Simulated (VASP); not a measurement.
# ErPd (Pm-3m) in VASP: electric field gradients with LDA

Aim: the electric field gradients of ErPd with LDA.

Program: VASP 6.6.1. These are calculated values, not measurements. Logs are shortened: lines on timing, memory, paths and dates and some standing lists are left out, and cuts for length are marked.

## Step 1: The cell of the first run

The structure is cubic, space group Pm-3m (No. 221). The conventional cell has a = 3.453 Å, b = 3.453 Å, c = 3.453 Å, α = 90.00°, β = 90.00°, γ = 90.00°. Within 3.9 Å of Er (site symmetry m-3m) lie 8 Pd at 2.99 Å and 6 Er at 3.45 Å. Within 3.9 Å of Pd (site symmetry m-3m) lie 8 Er at 2.99 Å and 6 Pd at 3.45 Å.

## Step 2: Electric field gradients, LDA, collinear spin, ferromagnetic start

The input, INCAR:

```
ALGO     = Normal         # electronic algorithm
EDIFF    = 1E-8           # SCF threshold, eV
ENCUT    = 520            # plane-wave cutoff, eV
GGA      = CA             # functional
ISIF     = 2              # what is computed and relaxed
ISMEAR   = -1             # smearing method
ISPIN    = 2              # spin polarisation
LASPH    = True           # aspherical terms in the spheres
LCHARG   = False          # write CHGCAR
LEFG     = True         
LMAXMIX  = 6              # l up to which the mixer works
LORBIT   = 11             # projections on sites
LREAL    = False          # projectors in reciprocal space
LWAVE    = False          # write WAVECAR
MAGMOM   = 3 0            # initial moments
NBANDS   = 27             # bands
NELM     = 150            # most SCF steps
PREC     = Accurate       # precision mode
SIGMA    = 0.05           # smearing width, eV
```

The input, KPOINTS:

```
k-points
0
Gamma
  11 11 11
```

The input, POSCAR:

```
ErPd
1.0
    3.4530626700      0.0000000000      0.0000000000
    0.0000000000      3.4530626700      0.0000000000
    0.0000000000      0.0000000000      3.4530626700
Er Pd
1 1
Direct
    0.0000000000      0.0000000000      0.0000000000
    0.5000000000      0.5000000000      0.5000000000
```

Potentials or basis: VASP PAW PBE potentials, release 64 (Er, Pd).

Command:

```bash
> cat potpaw_PBE.64/Er/POTCAR potpaw_PBE.64/Pd/POTCAR > POTCAR
> mpirun -np 1 vasp_std > vasp.out
```

OUTCAR:

```text
EDIFF = 1E-8
   ENCUT = 520
   GGA = CA
   ISIF = 2
   ISMEAR = -1
   ISPIN = 2
   LASPH = True
   LORBIT = 11
   LREAL = False
   NELM = 150
   PREC = Accurate

 ion  position               nearest neighbor table
   1  0.000  0.000  0.000-   2 2.99   2 2.99   2 2.99   2 2.99   2 2.99   2 2.99   2 2.99   2 2.99

   2  0.500  0.500  0.500-   1 2.99   1 2.99   1 2.99   1 2.99   1 2.99   1 2.99   1 2.99   1 2.99

  LATTYP: Found a simple cubic cell.
 ALAT       =     3.4530626700

  Lattice vectors:

 A1 = (   3.4530626700,   0.0000000000,   0.0000000000)
 A2 = (   0.0000000000,   3.4530626700,   0.0000000000)
 A3 = (   0.0000000000,   0.0000000000,   3.4530626700)

Analysis of symmetry for initial positions (statically):
=====================================================================
 Subroutine PRICEL returns:
 Original cell was already a primitive cell.

 Routine SETGRP: Setting up the symmetry group for a
 simple cubic supercell.

 Subroutine GETGRP returns: Found 48 space group operations
 (whereof 48 operations were pure point group operations)
 out of a pool of 48 trial point group operations.

The static configuration has the point symmetry O_h .

Analysis of symmetry for dynamics (positions and initial velocities):
=====================================================================
 Subroutine PRICEL returns:
 Original cell was already a primitive cell.

 Routine SETGRP: Setting up the symmetry group for a
 simple cubic supercell.

 Subroutine GETGRP returns: Found 48 space group operations
 (whereof 48 operations were pure point group operations)
 out of a pool of 48 trial point group operations.

The dynamic configuration has the point symmetry O_h .

Analysis of structural, dynamic, and magnetic symmetry:
=====================================================================
 Subroutine PRICEL returns:
 Original cell was already a primitive cell.

 Routine SETGRP: Setting up the symmetry group for a
 simple cubic supercell.

 Subroutine GETGRP returns: Found 48 space group operations
 (whereof 48 operations were pure point group operations)
 out of a pool of 48 trial point group operations.

The overall configuration has the point symmetry O_h .

 Subroutine INISYM returns: Found 48 space group operations
 (whereof 48 operations are pure point group operations),
 and found     1 'primitive' translations

----------------------------------------------------------------------------------------

                                     Primitive cell

  volume of cell :      41.1731

  direct lattice vectors                    reciprocal lattice vectors
     3.453062670  0.000000000  0.000000000     0.289597988  0.000000000  0.000000000
     0.000000000  3.453062670  0.000000000     0.000000000  0.289597988  0.000000000
     0.000000000  0.000000000  3.453062670     0.000000000  0.000000000  0.289597988

  length of vectors
     3.453062670  3.453062670  3.453062670     0.289597988  0.289597988  0.289597988

  position of ions in fractional coordinates (direct lattice)
     0.000000000  0.000000000  0.000000000
     0.500000000  0.500000000  0.500000000

  ion indices of the primitive-cell ions
   primitive index   ion index
                 1           1
                 2           2

----------------------------------------------------------------------------------------

 KPOINTS: k-points

Automatic generation of k-mesh.
 Grid dimensions read from file:
 generate k-points for:   11   11   11

 Generating k-lattice:

  Cartesian coordinates                     Fractional coordinates (reciprocal lattice)
     0.026327090  0.000000000  0.000000000     0.090909091  0.000000000  0.000000000
     0.000000000  0.026327090  0.000000000     0.000000000  0.090909091  0.000000000
     0.000000000  0.000000000  0.026327090     0.000000000  0.000000000  0.090909091

  Length of vectors
[... 55 lines left out ...]
   EDIFF  = 0.1E-07   stopping-criterion for ELM
   LREAL  =      F    real-space projection
   EDIFFG = 0.1E-06   stopping-criterion for IOM
   NSW    =      0    number of steps for IOM
   IBRION =     -1    ionic relax: 0-MD 1-quasi-New 2-CG
   NFREE  =      0    steps in history (QN), initial steepest desc. (CG)
   ISIF   =      2    stress and relaxation
   ISYM   =      2    0-nonsym 1-usesym 2-fastsym
   POTIM  = 0.5000    time-step for ionic-motion
   TEBEG  =    0.0;   TEEND  =   0.0 temperature during run
   PSTRESS=    0.0 pullay stress
   NELECT =      32.0000    total number of electrons
   NUPDOWN=      -1.0000    fix difference up-down
   EMIN   =  10.00;   EMAX   =-10.00  energy-range for DOS
   EFERMI =   0.00;   METHOD = LEGACY
   ISMEAR =    -1;   SIGMA  =   0.05  broadening in eV -4-tet -1-fermi 0-gaus
   EFERMI_NEDOS =   21; number of points for ismear=-14 and -15
   IALGO  =     38    algorithm
   IMIX   =      4    mixing-type and parameters
     AMIX     =   0.40;   BMIX     =  1.00
     AMIX_MAG =   1.60;   BMIX_MAG =  1.00
  volume/ion in A,a.u.               =      20.59       138.92
  Fermi-wavevector in a.u.,A,eV,Ry     =   1.505175  2.844369 30.824708  2.265552
  Thomas-Fermi vector in A             =   2.616058
   LORBIT       =     11    0 simple, 1 ext, 2 COOP (PROOUT), +10 PAW based schemes
   GGA     = CA    functional components
   LHFCALC =     F    Hartree Fock is set to
   AEXX    =    0.0000 exact exchange contribution
   IVDW    =     0    specifies the selected vdW correction
   LEPSILON=     F    determine dielectric tensor
   LRPA    =     F    only Hartree local field effects (RPA)
 spin polarized calculation
  energy-cutoff  :      520.00
  volume of cell :       41.17
 maximum number of plane-waves:      1141
 NGX is ok and might be reduce to    28
   NGX = 13   NGY = 13   NGZ = 13

 number of electron      32.0000026 magnetization       2.4693802

 Free energy of the ion-electron system (eV)
  ---------------------------------------------------
  ext. energy  EPLUGINS =         0.00000000
  ---------------------------------------------------
  free energy    TOTEN  =       -13.51257970 eV

  energy without entropy =      -13.41023780  energy(sigma->0) =      -13.46140875

 E-fermi :   5.2372     XC(G=0): -12.0786

 val. band max:        5.2360111412   @ k =   0.4545   0.3636   0.3636
 cond. band min:       5.2403667023   @ k =   0.0000   0.0000   0.0000
 fundamental gap:      0.0043555611
 Fermi energy:         5.2372154819

 spin component 1

 k-point     1 :       0.0000    0.0000    0.0000
  band No.  band energies     occupation
      1     -43.5340      1.00000
      2     -17.6327      1.00000
      3     -17.6327      1.00000
      4     -17.6327      1.00000
      5      -1.0190      1.00000
      6       1.0772      1.00000
[... 709 lines left out ...]
     26      18.7190      0.00000
     27      20.5442      0.00000

 [... further k-points ...]

 spin component 2

 k-point     1 :       0.0000    0.0000    0.0000
  band No.  band energies     occupation
      1     -42.5539      1.00000
      2     -16.9283      1.00000
      3     -16.9283      1.00000
      4     -16.9283      1.00000
      5      -0.9665      1.00000
      6       1.1001      1.00000
[... 709 lines left out ...]
     26      18.8066      0.00000
     27      20.6505      0.00000

 [... further k-points ...]
[... 5 lines left out ...]
  --------------------------------------------------------------------------------------
  -------------------------------------------------------------------------------------
  Total       -1.0575923     -1.0575923     -1.0575923     -0.0000000      0.0000000      0.0000000
  in kB      -41.1543249    -41.1543249    -41.1543249     -0.0000000      0.0000000      0.0000000
  external PRESSURE =     -41.1543249 kB  Pullay stress =       0.0000000 kB

 VOLUME and BASIS-vectors are now :
 -----------------------------------------------------------------------------
  energy-cutoff  :      520.00
  volume of cell :       41.17
      direct lattice vectors                 reciprocal lattice vectors
     3.453062670  0.000000000  0.000000000     0.289597988  0.000000000  0.000000000
     0.000000000  3.453062670  0.000000000     0.000000000  0.289597988  0.000000000
     0.000000000  0.000000000  3.453062670     0.000000000  0.000000000  0.289597988

 POSITION                                       TOTAL-FORCE (eV/Angst)
 -----------------------------------------------------------------------------------
      0.00000      0.00000      0.00000         0.000000      0.000000      0.000000
      1.72653      1.72653      1.72653         0.000000      0.000000      0.000000
 -----------------------------------------------------------------------------------
    total drift:                               -0.000000      0.000000      0.000000

  FREE ENERGIE OF THE ION-ELECTRON SYSTEM (eV)
  ---------------------------------------------------
  free  energy   TOTEN  =       -13.5125796978 eV

  energy  without entropy=      -13.4102378048  energy(sigma->0) =      -13.46140875

 Electric field gradients (V/A^2)
---------------------------------------------------------------------
 ion       V_xx      V_yy      V_zz      V_xy      V_xz      V_yz
---------------------------------------------------------------------
   1      -0.000    -0.000     0.000     0.000    -0.000    -0.000
   2       0.000     0.000    -0.000     0.000    -0.000    -0.000
---------------------------------------------------------------------

 Electric field gradients after diagonalization (V/A^2)
 (convention: |V_zz| > |V_xx| > |V_yy|)
----------------------------------------------------------------------
 ion       V_xx      V_yy      V_zz     asymmetry (V_yy - V_xx)/ V_zz
----------------------------------------------------------------------
   1      -0.000    -0.000     0.000       0.391
   2       0.000     0.000    -0.000       0.059
----------------------------------------------------------------------

           NMR quadrupolar parameters

 Cq : quadrupolar parameter    Cq=e*Q*V_zz/h
 eta: asymmetry parameters     (V_yy - V_xx)/ V_zz
 Q  : nuclear electric quadrupole moment in mb (millibarn)
----------------------------------------------------------------------
 ion       Cq(MHz)       eta       Q (mb)
----------------------------------------------------------------------
   1       0.000       0.391       1.000
   2      -0.000       0.059       1.000
----------------------------------------------------------------------

 total charge

# of ion       s       p       d       f       tot
--------------------------------------------------
    1        2.112   5.774   0.406  11.355  19.647
    2        0.597   0.292   8.558   0.000   9.448
--------------------------------------------------
tot          2.709   6.067   8.964  11.355  29.095

 magnetization (x)

# of ion       s       p       d       f       tot
--------------------------------------------------
    1        0.002  -0.018   0.010   2.452   2.446
    2        0.002  -0.011   0.023   0.000   0.014
--------------------------------------------------
tot          0.004  -0.028   0.033   2.452   2.460
```

It took 2.3 min on 1 thread of Intel Xeon 6975P-C (Granite Rapids), shared host; peak memory 0.24 GiB.

What came out:

* Free energy: -13.5126 eV
* Pressure: -4.1 GPa
* Net moment: 2.47 μB per cell
* Site moments: Er +2.45; Pd +0.01 μB
* Largest electric field gradient by atom: under 0.05 V/Å² on every atom
* Valence electrons inside the program's atomic spheres: Er 19.65; Pd 9.45

Levels at points of the mesh, in eV from the Fermi level:
Spin up:
| k point | band 15 | band 16 | band 17 | band 18 | band 19 | band 20 |
| --- | --- | --- | --- | --- | --- | --- |
| (0.00, 0.00, 0.00) | -1.68 | -1.68 | -1.68 | 2.23 | 2.23 | 6.64 |
Spin down:
```
           k point  band 10  band 11  band 12  band 13  band 14  band 15  band 16  band 17  band 18  band 19
(0.00, 0.00, 0.00)    -2.56    -0.33    -0.20    -0.20    -0.20     0.00     0.00     0.00     2.37     2.37
```

Caveat: the magnetic or orbital state may not be the lowest; the cell stands under tension; the PAW data sets were made with another functional, which shifts forces and pressure a little; spin-orbit coupling is left out, which moves the levels of the heavy elements; semilocal functionals describe open f shells poorly, which spoils levels, moments and volumes.
